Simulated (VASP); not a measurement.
# EuCd (Pm-3m) in VASP: a series of runs

The runs below take EuCd through single point, with PBEsol.

All numbers are computed with VASP 6.6.1; they aren't measurements. Logs are shortened: lines on timing, memory, paths and dates and some standing lists are left out, and cuts for length are marked.

## Step 1: The cell of the first run

Symmetry: Pm-3m, No. 221, cubic system. The conventional cell has a = 3.917 Å, b = 3.917 Å, c = 3.917 Å, α = 90.00°, β = 90.00°, γ = 90.00°. Eu (site symmetry m-3m) has 8 Cd at 3.39 Å and 6 Eu at 3.92 Å within 4.5 Å. Within 4.5 Å of Cd (site symmetry m-3m) lie 8 Eu at 3.39 Å and 6 Cd at 3.92 Å.

## Step 2: Single point, PBEsol, collinear spin, ferromagnetic start

The input, INCAR:

```
SYSTEM = EuCd
ALGO     = Normal         ! electronic algorithm
EDIFF    = 1E-6           ! SCF threshold, eV
ENCUT    = 520            ! plane-wave cutoff, eV
GGA      = PS             ! functional
ISIF     = 2              ! what is computed and relaxed
ISMEAR   = 1              ! smearing method
ISPIN    = 2              ! spin polarisation
LASPH    = .True.         ! aspherical terms in the spheres
LCHARG   = .False.        ! write CHGCAR
LMAXMIX  = 6              ! l up to which the mixer works
LORBIT   = 11             ! projections on sites
LREAL    = .False.        ! projectors in reciprocal space
LWAVE    = .False.        ! write WAVECAR
MAGMOM   = 4.9 0          ! initial moments
NBANDS   = 26             ! bands
NELM     = 150            ! most SCF steps
PREC     = Accurate       ! precision mode
SIGMA    = 0.15           ! smearing width, eV
```

The input, KPOINTS:

```
k-points
0
Gamma
  7 7 7
  0 0 0
```

The input, POSCAR:

```
EuCd
1.0
    3.9168540000      0.0000000000      0.0000000000
    0.0000000000      3.9168540000      0.0000000000
    0.0000000000      0.0000000000      3.9168540000
Eu Cd
1 1
Direct
    0.5000000000      0.5000000000      0.5000000000
    0.0000000000      0.0000000000      0.0000000000
```

Potentials or basis: VASP PAW PBE potentials, release 64 (Eu, Cd).

Run with:

```
> cat potpaw_PBE.64/Eu/POTCAR potpaw_PBE.64/Cd/POTCAR > POTCAR
> mpirun -np 1 vasp_std > vasp.out
```

OUTCAR:

```text
SYSTEM = EuCd
   EDIFF = 1E-6
   ENCUT = 520
   GGA = PS
   ISIF = 2
   ISMEAR = 1
   ISPIN = 2
   LASPH = .True.
   LORBIT = 11
   LREAL = .False.
   NELM = 150
   PREC = Accurate

 ion  position               nearest neighbor table
   1  0.500  0.500  0.500-   2 3.39   2 3.39   2 3.39   2 3.39   2 3.39   2 3.39   2 3.39   2 3.39

   2  0.000  0.000  0.000-   1 3.39   1 3.39   1 3.39   1 3.39   1 3.39   1 3.39   1 3.39   1 3.39

  LATTYP: Found a simple cubic cell.
 ALAT       =     3.9168540000

  Lattice vectors:

 A1 = (   3.9168540000,   0.0000000000,   0.0000000000)
 A2 = (   0.0000000000,   3.9168540000,   0.0000000000)
 A3 = (   0.0000000000,   0.0000000000,   3.9168540000)

Analysis of symmetry for initial positions (statically):
=====================================================================
 Subroutine PRICEL returns:
 Original cell was already a primitive cell.

 Routine SETGRP: Setting up the symmetry group for a
 simple cubic supercell.

 Subroutine GETGRP returns: Found 48 space group operations
 (whereof 48 operations were pure point group operations)
 out of a pool of 48 trial point group operations.

The static configuration has the point symmetry O_h .

Analysis of symmetry for dynamics (positions and initial velocities):
=====================================================================
 Subroutine PRICEL returns:
 Original cell was already a primitive cell.

 Routine SETGRP: Setting up the symmetry group for a
 simple cubic supercell.

 Subroutine GETGRP returns: Found 48 space group operations
 (whereof 48 operations were pure point group operations)
 out of a pool of 48 trial point group operations.

The dynamic configuration has the point symmetry O_h .

Analysis of structural, dynamic, and magnetic symmetry:
=====================================================================
 Subroutine PRICEL returns:
 Original cell was already a primitive cell.

 Routine SETGRP: Setting up the symmetry group for a
 simple cubic supercell.

 Subroutine GETGRP returns: Found 48 space group operations
 (whereof 48 operations were pure point group operations)
 out of a pool of 48 trial point group operations.

The overall configuration has the point symmetry O_h .

 Subroutine INISYM returns: Found 48 space group operations
 (whereof 48 operations are pure point group operations),
 and found     1 'primitive' translations

[... 110 lines left out ...]
  volume/ion in A,a.u.               =      30.05       202.76
  Fermi-wavevector in a.u.,A,eV,Ry     =   1.284114  2.426623 22.435296  1.648948
  Thomas-Fermi vector in A             =   2.416327
   LORBIT       =     11    0 simple, 1 ext, 2 COOP (PROOUT), +10 PAW based schemes
   GGA     = PS    functional components
   LHFCALC =     F    Hartree Fock is set to
   AEXX    =    0.0000 exact exchange contribution
   IVDW    =     0    specifies the selected vdW correction
   LEPSILON=     F    determine dielectric tensor
   LRPA    =     F    only Hartree local field effects (RPA)
 spin polarized calculation
 Methfessel and Paxton  Order N= 1 SIGMA  =   0.15
  energy-cutoff  :      520.00
  volume of cell :       60.09
 maximum number of plane-waves:      1647
 NGX is ok and might be reduce to    30
   NGX = 15   NGY = 15   NGZ = 15

 number of electron      29.0000007 magnetization       7.0564679

 Free energy of the ion-electron system (eV)
  ---------------------------------------------------
  ext. energy  EPLUGINS =         0.00000000
  ---------------------------------------------------
  free energy    TOTEN  =       -13.58260122 eV

  energy without entropy =      -13.61386475  energy(sigma->0) =      -13.59302240

 E-fermi :   2.2113     XC(G=0): -10.0164

 val. band max:        2.1839980931   @ k =   0.4286   0.4286   0.1429
 cond. band min:       2.2303815958   @ k =   0.2857   0.2857   0.1429
 fundamental gap:      0.0463835027
 Fermi energy:         2.2113121435

 spin component 1

 k-point     1 :       0.0000    0.0000    0.0000
  band No.  band energies     occupation
      1     -39.1685      1.00000
      2     -17.8387      1.00000
      3     -17.8387      1.00000
      4     -17.8387      1.00000
      5      -6.3593      1.00000
      6      -6.3593      1.00000
[... 569 lines left out ...]
     25       8.6805      0.00000
     26      10.1935      0.00000
 Fermi energy:         2.2113121435

 spin component 2

 k-point     1 :       0.0000    0.0000    0.0000
  band No.  band energies     occupation
      1     -36.1098      1.00000
      2     -15.5813      1.00000
      3     -15.5813      1.00000
      4     -15.5813      1.00000
      5      -6.3460      1.00000
      6      -6.3460      1.00000
[... 569 lines left out ...]
     25       9.8327      0.00000
     26      11.1574      0.00000

------------------------ aborting loop because EDIFF is reached ----------------------------------------

  FORCE on cell =-STRESS in cart. coord.  units (eV):
  Direction    XX          YY          ZZ          XY          YZ          ZX
  --------------------------------------------------------------------------------------
  -------------------------------------------------------------------------------------
  Total       -0.8134716     -0.8134716     -0.8134716      0.0000000      0.0000000      0.0000000
  in kB      -21.6890640    -21.6890640    -21.6890640      0.0000000      0.0000000      0.0000000
  external PRESSURE =     -21.6890640 kB  Pullay stress =       0.0000000 kB

 VOLUME and BASIS-vectors are now :
 -----------------------------------------------------------------------------
  energy-cutoff  :      520.00
  volume of cell :       60.09
      direct lattice vectors                 reciprocal lattice vectors
     3.916854000  0.000000000  0.000000000     0.255306938  0.000000000  0.000000000
     0.000000000  3.916854000  0.000000000     0.000000000  0.255306938  0.000000000
     0.000000000  0.000000000  3.916854000     0.000000000  0.000000000  0.255306938

 POSITION                                       TOTAL-FORCE (eV/Angst)
 -----------------------------------------------------------------------------------
      1.95843      1.95843      1.95843         0.000000      0.000000      0.000000
      0.00000      0.00000      0.00000         0.000000      0.000000      0.000000
 -----------------------------------------------------------------------------------
    total drift:                                0.000000      0.000000      0.000000

  FREE ENERGIE OF THE ION-ELECTRON SYSTEM (eV)
  ---------------------------------------------------
  free  energy   TOTEN  =       -13.5826012206 eV

  energy  without entropy=      -13.6138647528  energy(sigma->0) =      -13.59302240

 total charge

# of ion       s       p       d       f       tot
--------------------------------------------------
    1        2.060   5.700   0.306   6.629  14.694
    2        0.620   0.274   9.446   0.000  10.341
--------------------------------------------------
tot          2.680   5.974   9.752   6.629  25.035

 magnetization (x)

# of ion       s       p       d       f       tot
--------------------------------------------------
    1       -0.005  -0.093   0.077   6.617   6.596
    2       -0.015   0.021   0.002   0.000   0.008
--------------------------------------------------
tot         -0.019  -0.072   0.080   6.617   6.605
```

It took 2.2 min on 1 thread of AMD EPYC 7R13, shared host; peak memory 0.2 GiB.

Results:

| Item | Value |
| --- | --- |
| Free energy | -13.5826 eV |
| Pressure | -2.2 GPa |
| Net moment | 7.06 μB per cell |
| Site moments | Eu +6.60; Cd +0.01 μB |
| Valence electrons inside the program's atomic spheres | Eu 14.69; Cd 10.34 |

Levels at points of the mesh, in eV from the Fermi level:
Spin up:
```tsv
k point	band 15	band 16	band 17	band 18	band 19	band 20	band 21	band 22
(0.00, 0.00, 0.00)	-0.22	-0.22	-0.21	0.47	0.47	4.38	4.38	4.38
```
Spin down:
```tsv
k point	band 9	band 10	band 11	band 12	band 13	band 14
(0.00, 0.00, 0.00)	-8.38	-5.92	1.20	1.20	3.68	3.68
```

Caveat: the PAW data sets were made with another functional, which shifts forces and pressure a little; spin-orbit coupling is left out, which moves the levels of the heavy elements; semilocal functionals describe open f shells poorly, which spoils levels, moments and volumes.

(Continued in part 2 of 2.)
